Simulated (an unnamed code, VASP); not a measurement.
# BP: VASP beside the unnamed code, part 2 of 2

Wanted: the spread between two codes on one cell, functional and k mesh. The structure shown is the end of the unnamed-code relaxation below.

VASP 6.6.1 and the unnamed code.

So far: The starting structure; the unnamed code: relaxation, HSE06.

## 3. VASP: single point, HSE06

Level of this step: HSE06; plane waves and PAW (B, P) (VASP).

The same cell, functional and mesh now go to VASP, with its own data sets.

Lines of VASP's logs that name or quote its potential files are left out.

The run reads the wave functions of an earlier VASP run, which isn't shown here.

The input, INCAR:

```
SYSTEM = BP
PREC = Accurate
ENCUT = 420
EDIFF = 1E-06
NELM = 100
ISMEAR = 0
SIGMA = 0.01
LREAL = .FALSE.
ALGO = Normal
LHFCALC = .TRUE.
AEXX = 0.25
GGA = PE
HFSCREEN = 0.208
LASPH = .TRUE.
NBANDS = 10
PRECFOCK = Fast
LORBIT = 11
LWAVE = .FALSE.
LCHARG = .FALSE.
KPAR = 8
ISIF = 2
```

The input, POSCAR:

```
BP
1.0
    0.0000000000      2.2624568476      2.2624568476
    2.2624568476      0.0000000000      2.2624568476
    2.2624568476      2.2624568476      0.0000000000
B P
1 1
Direct
    0.0000000000      0.0000000000      0.0000000000
    0.2500000000      0.2500000000      0.2500000000
```

The input, KPOINTS:

```
Automatic mesh
0
Gamma
6 6 6
0 0 0
```

PAW data sets: B and P (PBE family, release 64).

Run with:

```sh
mpirun -np 8 vasp_std
```

Numbers of over 12 decimals in the logs are rounded to 6 here.

The log of the run:

```text
[banner, memory and clock lines left out]
running    8 mpi-ranks, on    1 nodes
 distrk:  each k-point on    1 cores,    8 groups
 distr:  one band on    1 cores,    1 groups

 POSCAR found type information on POSCAR B P
 POSCAR found :  2 types and       2 ions
|                                                                             |
|           W    W    AA    RRRRR   N    N  II  N    N   GGGG   !!!           |
|           W    W   A  A   R    R  NN   N  II  NN   N  G    G  !!!           |
|           W    W  A    A  R    R  N N  N  II  N N  N  G       !!!           |
|           W WW W  AAAAAA  RRRRR   N  N N  II  N  N N  G  GGG   !            |
|           WW  WW  A    A  R   R   N   NN  II  N   NN  G    G                |
|           W    W  A    A  R    R  N    N  II  N    N   GGGG   !!!           |
|                                                                             |
|     For optimal performance we recommend to set                             |
|       NCORE = 2 up to number-of-cores-per-socket                            |
|     NCORE specifies how many cores store one orbital (NPAR=cpu/NCORE).      |
|     This setting can greatly improve the performance of VASP for DFT.       |
|     The default, NCORE=1 might be grossly inefficient on modern             |
|     multi-core architectures or massively parallel machines. Do your        |
|     Unfortunately you need to use the default for GW and RPA                |
|     calculations (for HF NCORE is supported but not extensively tested      |
|     yet).                                                                   |
|                                                                             |

 LDA part: xc-table for (Slater+PW92), standard interpolation
 found WAVECAR, reading the header
 POSCAR, INCAR and KPOINTS ok, starting setup
 FFT: planning ... GRIDC
 FFT: planning ... GRID_SOFT
 FFT: planning ... GRID
 reading WAVECAR
 the WAVECAR file was read successfully
 initial charge from wavefunction
 entering main loop
       N       E                     dE             d eps       ncg     rms          rms(c)
DAV:   1    -0.148233613989E+02   -0.14823E+02   -0.25689E-01   342   0.344E+00    0.162E+00
DAV:   2    -0.148248611300E+02   -0.14997E-02   -0.41347E-03   386   0.458E-01    0.106E+00
DAV:   3    -0.148245255259E+02    0.33560E-03   -0.21583E-04   374   0.113E-01    0.608E-01
DAV:   4    -0.148244004824E+02    0.12504E-03   -0.42817E-05   358   0.515E-02    0.342E-01
DAV:   5    -0.148243579092E+02    0.42573E-04   -0.12685E-05   356   0.283E-02    0.191E-01
DAV:   6    -0.148243432784E+02    0.14631E-04   -0.43602E-06   392   0.162E-02    0.106E-01
DAV:   7    -0.148243383264E+02    0.49520E-05   -0.14748E-06   214   0.976E-03    0.590E-02
DAV:   8    -0.148243367845E+02    0.15419E-05   -0.53825E-07   170   0.574E-03    0.326E-02
DAV:   9    -0.148243362659E+02    0.51861E-06   -0.17889E-07   166   0.321E-03
   1 F= -.14824336E+02 E0= -.14824336E+02  d E =-.949059E-23
```

Hardware: 8 MPI ranks of AMD EPYC 9R45 (Zen 5), shared host.

OUTCAR, selected parts (step 3):

```text
ion  position               nearest neighbor table
   1  0.000  0.000  0.000-   2 1.96   2 1.96   2 1.96   2 1.96
   2  0.250  0.250  0.250-   1 1.96   1 1.96   1 1.96   1 1.96

  LATTYP: Found a face centered cubic cell.
 ALAT       =     4.5249136952

 Subroutine GETGRP returns: Found 24 space group operations
 (whereof 24 operations were pure point group operations)

The static configuration has the point symmetry T_d .

 Found     16 irreducible k-points:

   k-points           NKPTS =     16   k-points in BZ     NKDIM =    216   number of bands    NBANDS=     10

   dimension x,y,z NGX =    24 NGY =   24 NGZ =   24
   dimension x,y,z NGXF=    48 NGYF=   48 NGZF=   48

   ENCUT  =  420.0 eV  30.87 Ry    5.56 a.u.   5.35  5.35  5.35*2*pi/ulx,y,z

   NELECT =       8.0000    total number of electrons

 k-points in reciprocal lattice and weights: Automatic mesh
   0.00000000  0.00000000  0.00000000       0.005
   0.16666667  0.00000000  0.00000000       0.037
   0.33333333  0.00000000  0.00000000       0.037
   0.50000000  0.00000000  0.00000000       0.019
   0.16666667  0.16666667  0.00000000       0.028
   0.33333333  0.16666667  0.00000000       0.111
   0.50000000  0.16666667  0.00000000       0.111
  -0.33333333  0.16666667  0.00000000       0.111
  -0.16666667  0.16666667  0.00000000       0.056
[...]
-0.33333333  0.33333333  0.16666667       0.111
  -0.33333333  0.50000000  0.16666667       0.056

  exchange ACFDT corr.  =         0.00000000  see jH, gK, PRB 81, 115126

 average (electrostatic) potential at core
       1 -21.6452       2 -77.6976

 E-fermi :   7.1766

 k-point     1 :       0.0000    0.0000    0.0000
  band No.  band energies     occupation
      1     -10.0653      2.00000
      2       7.1106      2.00000
      3       7.1106      2.00000
      4       7.1106      2.00000
      5      11.4598      0.00000
      6      11.4598      0.00000
      7      11.4598      0.00000
      8      15.9378      0.00000
      9      19.7715      0.00000
    ...

 k-point     2 :       0.1667    0.0000    0.0000
  band No.  band energies     occupation
      1      -9.5148      2.00000
      2       4.0115      2.00000
      3       6.3966      2.00000
      4       6.3966      2.00000
      5      12.1196      0.00000
      6      12.4374      0.00000
      7      12.4374      0.00000
      8      17.2563      0.00000
      9      19.2924      0.00000
    ...

 k-point     3 :       0.3333    0.0000    0.0000
  band No.  band energies     occupation
      1      -7.9428      2.00000
      2      -0.3594      2.00000
      3       5.4961      2.00000
      4       5.4961      2.00000
      5      12.0198      0.00000
      6      13.0141      0.00000
      7      13.0141      0.00000
      8      18.5998      0.00000
      9      20.3666      0.00000
    ...

  Total       -0.0760784     -0.0760784     -0.0760784      0.0000000      0.0000000      0.0000000
  in kB       -5.2626093     -5.2626093     -5.2626093      0.0000000      0.0000000      0.0000000
  external PRESSURE =      -5.2626093 kB  Pullay stress =       0.0000000 kB

  energy-cutoff  :      420.00
  volume of cell :       23.16
      direct lattice vectors                 reciprocal lattice vectors
     0.000000000  2.262456848  2.262456848    -0.220998690  0.220998690  0.220998690
     2.262456848  0.000000000  2.262456848     0.220998690 -0.220998690  0.220998690
     2.262456848  2.262456848  0.000000000     0.220998690  0.220998690 -0.220998690

 POSITION                                       TOTAL-FORCE (eV/Angst)
 -----------------------------------------------------------------------------------
      0.00000      0.00000      0.00000         0.000000      0.000000      0.000000
      1.13123      1.13123      1.13123        -0.000000     -0.000000     -0.000000
 -----------------------------------------------------------------------------------
    total drift:                               -0.000000      0.000000      0.000000

  FREE ENERGIE OF THE ION-ELECTRON SYSTEM (eV)
  ---------------------------------------------------
  free  energy   TOTEN  =       -14.8243362659 eV

  energy  without entropy=      -14.8243362659  energy(sigma->0) =      -14.82433627

 total charge
# of ion       s       p       d       tot
------------------------------------------
    1        0.669   1.285   0.000   1.954
    2        0.990   1.598   0.000   2.587
--------------------------------------------------
tot          1.659   2.883   0.000   4.542

[... 3 further parts left out ...]
```

The run ends at a pressure of -0.53 GPa.

## 4. Side by side

Known differences besides the potentials themselves: exact exchange at q = 0 is treated differently, which shows on coarse meshes; VASP keeps PBE cores, the unnamed code makes them for the functional; fixed occupations in the unnamed code, narrow Gaussian smearing in VASP; the unnamed code's pressure holds a Pulay correction, VASP's none; VASP takes a coarser grid for exact exchange (PRECFOCK = Fast). Total energies have different zeros and are not compared.

The two programs side by side:

```csv
quantity,unnamed code,VASP,difference
pressure (GPa),0.00,-0.53,+0.53
gap on the k mesh (eV),2.048,2.043,+0.005
```

A gap on the mesh is an upper bound, since the band edges may lie between its points.

## 5. What came out

```
difference in gap on the k mesh (single point, HSE06) : 0.0046 eV
difference in pressure (single point, HSE06)          : 0.53 GPa
```

What this shows: The difference in pressure is 0.53 GPa (single point, HSE06), within the 1 GPa picked in this series as the mark of a large difference. 1 further pair of this series is not shown here. Such differences can come from data sets, numerical settings and the points named under the comparisons, not from the functional's error against experiment.

[Lines on the potential files, build, host, timing and source positions are cut from VASP's logs without a mark.]

[Logs are printed without paths, hosts, clocks, repeated set-up lines and the standing remarks that a program may print on its own settings, such as how far it seeks lower states.]

[Hosts, paths, dates, database ids (printed as entryN), source tags and the programs' standing remarks are cut or masked in the printed files.]

[VASP runs that did not converge can be left out without a line of their own.]
